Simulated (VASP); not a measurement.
# Li3Au (Fm-3m) in VASP: notebook, part 2 of 3

VASP 6.6.1. The steps go on from the part before.

### Step 3. Electric field gradients, PBEsol (volume scaled by 0.96)

Contents of INCAR:

```
SYSTEM = Li3Au
ALGO = Normal
EDIFF = 1E-8
ENCUT = 520
GGA = PS
ISIF = 2
ISMEAR = -1
LASPH = .True.
LCHARG = .False.
LEFG = .True.
LREAL = .False.
LWAVE = .False.
NBANDS = 18
NELM = 100
PREC = Accurate
SIGMA = 0.03
```

Contents of KPOINTS:

```
k-points
0
Gamma
  10 10 10
  0 0 0
```

Contents of POSCAR:

```
Li3Au
1.0
    0.0000000000      3.1084136985      3.1084136985
    3.1084136985      0.0000000000      3.1084136985
    3.1084136985      3.1084136985      0.0000000000
Li Au
3 1
Direct
    0.2500000000      0.2500000000      0.2500000000
    0.7500000000      0.7500000000      0.7500000000
    0.5000000000      0.5000000000      0.5000000000
    0.0000000000      0.0000000000      0.0000000000
```

Potentials or basis: VASP PAW PBE potentials, release 64 (Li_sv, Au).

Command:

```
cat potpaw_PBE.64/Li_sv/POTCAR potpaw_PBE.64/Au/POTCAR > POTCAR
mpirun -np 1 vasp_std > vasp.out
```

OUTCAR:

```text
SYSTEM = Li3Au
   EDIFF = 1E-8
   ENCUT = 520
   GGA = PS
   ISIF = 2
   ISMEAR = -1
   LASPH = .True.
   LREAL = .False.
   NELM = 100
   PREC = Accurate

 ion  position               nearest neighbor table
   1  0.250  0.250  0.250-   4 2.69   4 2.69   4 2.69   4 2.69
   2  0.750  0.750  0.750-   4 2.69   4 2.69   4 2.69   4 2.69
   3  0.500  0.500  0.500-
   4  0.000  0.000  0.000-   1 2.69   2 2.69   2 2.69   2 2.69   2 2.69   1 2.69   1 2.69   1 2.69

  LATTYP: Found a face centered cubic cell.
 ALAT       =     6.2168273970

  Lattice vectors:

 A1 = (   0.0000000000,   3.1084136985,   3.1084136985)
 A2 = (   3.1084136985,   0.0000000000,   3.1084136985)
 A3 = (   3.1084136985,   3.1084136985,   0.0000000000)

Analysis of symmetry for initial positions (statically):
=====================================================================
 Subroutine PRICEL returns:
 Original cell was already a primitive cell.

 Routine SETGRP: Setting up the symmetry group for a
 face centered cubic supercell.

 Subroutine GETGRP returns: Found 48 space group operations
 (whereof 48 operations were pure point group operations)
 out of a pool of 48 trial point group operations.

The static configuration has the point symmetry O_h .

Analysis of symmetry for dynamics (positions and initial velocities):
=====================================================================
 Subroutine PRICEL returns:
 Original cell was already a primitive cell.

 Routine SETGRP: Setting up the symmetry group for a
 face centered cubic supercell.

 Subroutine GETGRP returns: Found 48 space group operations
 (whereof 48 operations were pure point group operations)
 out of a pool of 48 trial point group operations.

The dynamic configuration has the point symmetry O_h .

 Subroutine INISYM returns: Found 48 space group operations
 (whereof 48 operations are pure point group operations),
 and found     1 'primitive' translations

----------------------------------------------------------------------------------------

                                     Primitive cell

  volume of cell :      60.0685

  direct lattice vectors                    reciprocal lattice vectors
     0.000000000  3.108413699  3.108413699    -0.160853750  0.160853750  0.160853750
     3.108413699  0.000000000  3.108413699     0.160853750 -0.160853750  0.160853750
     3.108413699  3.108413699  0.000000000     0.160853750  0.160853750 -0.160853750

  length of vectors
     4.395960810  4.395960810  4.395960810     0.278606868  0.278606868  0.278606868

  position of ions in fractional coordinates (direct lattice)
     0.250000000  0.250000000  0.250000000
     0.750000000  0.750000000  0.750000000
     0.500000000  0.500000000  0.500000000
     0.000000000  0.000000000  0.000000000

  ion indices of the primitive-cell ions
   primitive index   ion index
                 1           1
                 2           2
                 3           3
                 4           4

----------------------------------------------------------------------------------------
[... 82 lines left out ...]
   NUPDOWN=      -1.0000    fix difference up-down
   EMIN   =  10.00;   EMAX   =-10.00  energy-range for DOS
   EFERMI =   0.00;   METHOD = LEGACY
   ISMEAR =    -1;   SIGMA  =   0.03  broadening in eV -4-tet -1-fermi 0-gaus
   EFERMI_NEDOS =   21; number of points for ismear=-14 and -15
   IALGO  =     38    algorithm
   IMIX   =      4    mixing-type and parameters
     AMIX     =   0.40;   BMIX     =  1.00
     AMIX_MAG =   1.60;   BMIX_MAG =  1.00
  volume/ion in A,a.u.               =      15.02       101.34
  Fermi-wavevector in a.u.,A,eV,Ry     =   1.134669  2.144214 17.517157  1.287475
  Thomas-Fermi vector in A             =   2.271374
   LORBIT       =      0    0 simple, 1 ext, 2 COOP (PROOUT), +10 PAW based schemes
   GGA     = PS    functional components
   LHFCALC =     F    Hartree Fock is set to
   AEXX    =    0.0000 exact exchange contribution
   IVDW    =     0    specifies the selected vdW correction
   LEPSILON=     F    determine dielectric tensor
   LRPA    =     F    only Hartree local field effects (RPA)
 non-spin polarized calculation
  energy-cutoff  :      520.00
  volume of cell :       60.07
 maximum number of plane-waves:      1639
 NGX is ok and might be reduce to    36
   NGX = 17   NGY = 17   NGZ = 17

 number of electron      20.0000023 magnetization

 Free energy of the ion-electron system (eV)
  ---------------------------------------------------
  ext. energy  EPLUGINS =         0.00000000
  ---------------------------------------------------
  free energy    TOTEN  =       -11.30341358 eV

  energy without entropy =      -11.30032540  energy(sigma->0) =      -11.30186949

 E-fermi :   3.7615     XC(G=0):  -9.3455

 val. band max:        3.7441594180   @ k =   0.5000   0.4000   0.0000
 cond. band min:       3.8105660611   @ k =   0.5000   0.5000   0.0000
 fundamental gap:      0.0664066430
 Fermi energy:         3.7614963936

 k-point     1 :       0.0000    0.0000    0.0000
  band No.  band energies     occupation
      1     -41.8959      2.00000
      2     -41.3177      2.00000
      3     -41.3020      2.00000
      4      -2.3051      2.00000
      5      -0.7860      2.00000
      6      -0.7860      2.00000
[... 481 lines left out ...]
      5      -0.7546      2.00000
      6      -0.5092      2.00000
[... 10 lines left out ...]
     17      14.9749      0.00000
     18      15.8802      0.00000

 [... further k-points ...]
[... 5 lines left out ...]
  --------------------------------------------------------------------------------------
  -------------------------------------------------------------------------------------
  Total       -0.0368208     -0.0368208     -0.0368208      0.0000000     -0.0000000      0.0000000
  in kB       -0.9821047     -0.9821047     -0.9821047      0.0000000     -0.0000000      0.0000000
  external PRESSURE =      -0.9821047 kB  Pullay stress =       0.0000000 kB

 VOLUME and BASIS-vectors are now :
 -----------------------------------------------------------------------------
  energy-cutoff  :      520.00
  volume of cell :       60.07
      direct lattice vectors                 reciprocal lattice vectors
     0.000000000  3.108413699  3.108413699    -0.160853750  0.160853750  0.160853750
     3.108413699  0.000000000  3.108413699     0.160853750 -0.160853750  0.160853750
     3.108413699  3.108413699  0.000000000     0.160853750  0.160853750 -0.160853750

 POSITION                                       TOTAL-FORCE (eV/Angst)
 -----------------------------------------------------------------------------------
      1.55421      1.55421      1.55421         0.000000     -0.000000     -0.000000
      4.66262      4.66262      4.66262        -0.000000      0.000000      0.000000
      3.10841      3.10841      3.10841         0.000000      0.000000     -0.000000
      0.00000      0.00000      0.00000         0.000000      0.000000     -0.000000
 -----------------------------------------------------------------------------------
    total drift:                               -0.000000      0.000000      0.000000

  FREE ENERGIE OF THE ION-ELECTRON SYSTEM (eV)
  ---------------------------------------------------
  free  energy   TOTEN  =       -11.3034135755 eV

  energy  without entropy=      -11.3003254043  energy(sigma->0) =      -11.30186949

 Electric field gradients (V/A^2)
---------------------------------------------------------------------
 ion       V_xx      V_yy      V_zz      V_xy      V_xz      V_yz
---------------------------------------------------------------------
   1      -0.000     0.000     0.000    -0.004    -0.004    -0.004
   2      -0.000     0.000     0.000    -0.004    -0.004    -0.004
   3      -0.000    -0.000    -0.000    -0.004    -0.004    -0.004
   4      -0.000     0.000     0.000    -0.000    -0.000    -0.000
---------------------------------------------------------------------

 Electric field gradients after diagonalization (V/A^2)
 (convention: |V_zz| > |V_xx| > |V_yy|)
----------------------------------------------------------------------
 ion       V_xx      V_yy      V_zz     asymmetry (V_yy - V_xx)/ V_zz
----------------------------------------------------------------------
   1       0.004     0.004    -0.008       0.000
   2       0.004     0.004    -0.008       0.000
   3       0.004     0.004    -0.008       0.000
   4       0.000     0.000    -0.001       0.000
----------------------------------------------------------------------

           NMR quadrupolar parameters

 Cq : quadrupolar parameter    Cq=e*Q*V_zz/h
 eta: asymmetry parameters     (V_yy - V_xx)/ V_zz
 Q  : nuclear electric quadrupole moment in mb (millibarn)
----------------------------------------------------------------------
 ion       Cq(MHz)       eta       Q (mb)
----------------------------------------------------------------------
   1      -0.000       0.000       1.000
   2      -0.000       0.000       1.000
   3      -0.000       0.000       1.000
   4      -0.000       0.000       1.000
----------------------------------------------------------------------
```

Wall time 53 s (1 thread of Intel Xeon Platinum 8259CL at 2.50GHz (Skylake/Cascade Lake), shared host); peak memory 0.22 GiB.

What came out:

* Free energy: -11.3034 eV
* Band gap on the k mesh: zero (band 10 reaches 7.86 eV, above the bottom of band 11 at 3.11 eV)

Levels at points of the mesh, in eV from the Fermi level:
```tsv
k point	band 8	band 9	band 10	band 11	band 12	band 13
(0.00, 0.00, 0.00)	-4.15	-4.15	4.09	4.09	4.09	6.02
(0.50, 0.00, 0.00)	-4.04	-3.62	-2.10	3.08	3.08	4.64
(0.50, 0.50, 0.00)	-3.99	-3.14	-1.36	0.05	0.05	4.07
```

Caveat: the cutoff is under 1.25 times the usual one of these potentials, so pressure, stress and relaxed cells hold a basis-set (Pulay) error; without QUAD_EFG the Cq values of the log hold for a quadrupole moment of 1 mb, not for the nuclei; the PAW data sets were made with another functional, which shifts forces and pressure a little; spin-orbit coupling is left out, which moves the levels of the heavy elements.

### Step 4. Electric field gradients, PBEsol (volume scaled by 0.99)

Contents of INCAR:

```
ALGO = Normal
EDIFF = 1E-8
ENCUT = 520
GGA = PS
ISIF = 2
ISMEAR = -1
LASPH = True
LCHARG = False
LEFG = True
LREAL = False
LWAVE = False
NBANDS = 18
NELM = 60
PREC = Accurate
SIGMA = 0.03
```

Contents of KPOINTS:

```
k-points
0
Gamma
  10 10 10
```

Contents of POSCAR:

```
Li3Au
1.0
    0.0000000000      3.1404614597      3.1404614597
    3.1404614597      0.0000000000      3.1404614597
    3.1404614597      3.1404614597      0.0000000000
Li Au
3 1
Direct
    0.2500000000      0.2500000000      0.2500000000
    0.7500000000      0.7500000000      0.7500000000
    0.5000000000      0.5000000000      0.5000000000
    0.0000000000      0.0000000000      0.0000000000
```

Potentials or basis: VASP PAW PBE potentials, release 64 (Li_sv, Au).

Command:

```
cat potpaw_PBE.64/Li_sv/POTCAR potpaw_PBE.64/Au/POTCAR > POTCAR
mpirun -np 1 vasp_std > vasp.out
```

OUTCAR:

```text
EDIFF = 1E-8
   ENCUT = 520
   GGA = PS
   ISIF = 2
   ISMEAR = -1
   LASPH = True
   LREAL = False
   NELM = 60
   PREC = Accurate

 ion  position               nearest neighbor table
   1  0.250  0.250  0.250-   4 2.72   4 2.72   4 2.72   4 2.72
   2  0.750  0.750  0.750-   4 2.72   4 2.72   4 2.72   4 2.72
   3  0.500  0.500  0.500-
   4  0.000  0.000  0.000-   1 2.72   2 2.72   2 2.72   2 2.72   2 2.72   1 2.72   1 2.72   1 2.72

  LATTYP: Found a face centered cubic cell.
 ALAT       =     6.2809229194

  Lattice vectors:

 A1 = (   0.0000000000,   3.1404614597,   3.1404614597)
 A2 = (   3.1404614597,   0.0000000000,   3.1404614597)
 A3 = (   3.1404614597,   3.1404614597,   0.0000000000)

Analysis of symmetry for initial positions (statically):
=====================================================================
 Subroutine PRICEL returns:
 Original cell was already a primitive cell.

 Routine SETGRP: Setting up the symmetry group for a
 face centered cubic supercell.
[... 705 lines left out ...]
      1.57023      1.57023      1.57023        -0.000000     -0.000000     -0.000000
      4.71069      4.71069      4.71069         0.000000      0.000000      0.000000
      3.14046      3.14046      3.14046         0.000000      0.000000      0.000000
      0.00000      0.00000      0.00000         0.000000      0.000000      0.000000
 -----------------------------------------------------------------------------------
    total drift:                               -0.000000      0.000000      0.000000

  FREE ENERGIE OF THE ION-ELECTRON SYSTEM (eV)
  ---------------------------------------------------
  free  energy   TOTEN  =       -11.2981108288 eV

  energy  without entropy=      -11.2952054158  energy(sigma->0) =      -11.29665812

 Electric field gradients (V/A^2)
---------------------------------------------------------------------
 ion       V_xx      V_yy      V_zz      V_xy      V_xz      V_yz
---------------------------------------------------------------------
   1       0.000     0.000    -0.000    -0.004    -0.004    -0.004
   2       0.000     0.000     0.000    -0.004    -0.004    -0.004
   3      -0.000    -0.000     0.000    -0.004    -0.004    -0.004
   4       0.000    -0.000    -0.000    -0.000    -0.000    -0.000
---------------------------------------------------------------------

 Electric field gradients after diagonalization (V/A^2)
 (convention: |V_zz| > |V_xx| > |V_yy|)
----------------------------------------------------------------------
 ion       V_xx      V_yy      V_zz     asymmetry (V_yy - V_xx)/ V_zz
----------------------------------------------------------------------
   1       0.004     0.004    -0.008       0.000
   2       0.004     0.004    -0.008       0.000
   3       0.004     0.004    -0.008       0.000
   4       0.000     0.000    -0.001       0.000
----------------------------------------------------------------------

           NMR quadrupolar parameters

 Cq : quadrupolar parameter    Cq=e*Q*V_zz/h
 eta: asymmetry parameters     (V_yy - V_xx)/ V_zz
 Q  : nuclear electric quadrupole moment in mb (millibarn)
----------------------------------------------------------------------
 ion       Cq(MHz)       eta       Q (mb)
----------------------------------------------------------------------
   1      -0.000       0.000       1.000
   2      -0.000       0.000       1.000
   3      -0.000       0.000       1.000
   4      -0.000       0.000       1.000
----------------------------------------------------------------------
```

It took 63 s on 1 thread of Intel Xeon Platinum 8259CL at 2.50GHz (Skylake/Cascade Lake), shared host; peak memory 0.23 GiB.

Results:

| Property | Result |
| --- | --- |
| Free energy | -11.2981 eV |
| Band gap on the k mesh | zero (band 10 reaches 7.59 eV, above the bottom of band 11 at 2.92 eV) |

Levels at points of the mesh, in eV from the Fermi level:
```csv
k point,band 7,band 8,band 9,band 10,band 11,band 12,band 13,band 14
"(0.00, 0.00, 0.00)",-4.47,-4.10,-4.10,4.02,4.02,4.02,5.88,5.88
"(0.50, 0.00, 0.00)",-3.99,-3.99,-3.58,-2.07,3.02,3.02,4.53,4.53
"(0.50, 0.50, 0.00)",-3.99,-3.95,-3.13,-1.34,0.07,0.07,3.90,6.35
```

Caveat: the cutoff is under 1.25 times the usual one of these potentials, so pressure, stress and relaxed cells hold a basis-set (Pulay) error; without QUAD_EFG the Cq values of the log hold for a quadrupole moment of 1 mb, not for the nuclei; the PAW data sets were made with another functional, which shifts forces and pressure a little; spin-orbit coupling is left out, which moves the levels of the heavy elements.

(Continued in part 3 of 3.)
